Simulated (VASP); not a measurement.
Here is a VASP 6.6.1 calculation.

Contents of INCAR:

```
SYSTEM = MnPd
ALGO = Normal
DIPOL = 0.5 0.5 0.500
EDIFF = 1E-6
ENCUT = 520
GGA = PE
IDIPOL = 3
ISIF = 2
ISMEAR = 0
ISPIN = 2
LASPH = .True.
LCHARG = .True.
LDIPOL = .True.
LELF = .True.
LMAXMIX = 4
LORBIT = 11
LREAL = .False.
LVACPOTAV = .True.
LVHAR = .True.
LWAVE = .False.
MAGMOM = 0 0 0 0 4 4 4 4
NELM = 120
PREC = Accurate
SIGMA = 0.05
```

File KPOINTS:

```
k-points
0
Gamma
  9 9 1
  0 0 0
```

The input POSCAR:

```
MnPd
1.0
    3.1101250800      0.0000000000      0.0000000000
    0.0000000000      3.1101250800      0.0000000000
    0.0000000000      0.0000000000     25.8854377800
Pd Mn
4 4
Direct
    0.5000000000      0.5000000000      0.2897381943
    0.5000000000      0.5000000000      0.4098877975
    0.5000000000      0.5000000000      0.5300374008
    0.5000000000      0.5000000000      0.6501870041
    0.0000000000      0.0000000000      0.3498129959
    0.0000000000      0.0000000000      0.4699625992
    0.0000000000      0.0000000000      0.5901122025
    0.0000000000      0.0000000000      0.7102618057
```

Potentials or basis: VASP PAW PBE potentials, release 64 (Pd, Mn_pv).

Launch:

```bash
$ cat potpaw_PBE.64/Pd/POTCAR potpaw_PBE.64/Mn_pv/POTCAR > POTCAR
$ mpirun -np 1 vasp_std > vasp.out
```

(1) Estimate the work function of the upper face.

(2) What does it give for the work function of the lower face?

(3) Predict the largest force.

Results:

(1) 3.38 eV.

(2) 4.74 eV.

(3) 0.784 eV/Å.

The VASP run behind this took 12 min of wall time on one MPI rank of Intel Xeon 6975P-C (Granite Rapids). The host was shared with other jobs, which can slow a run.
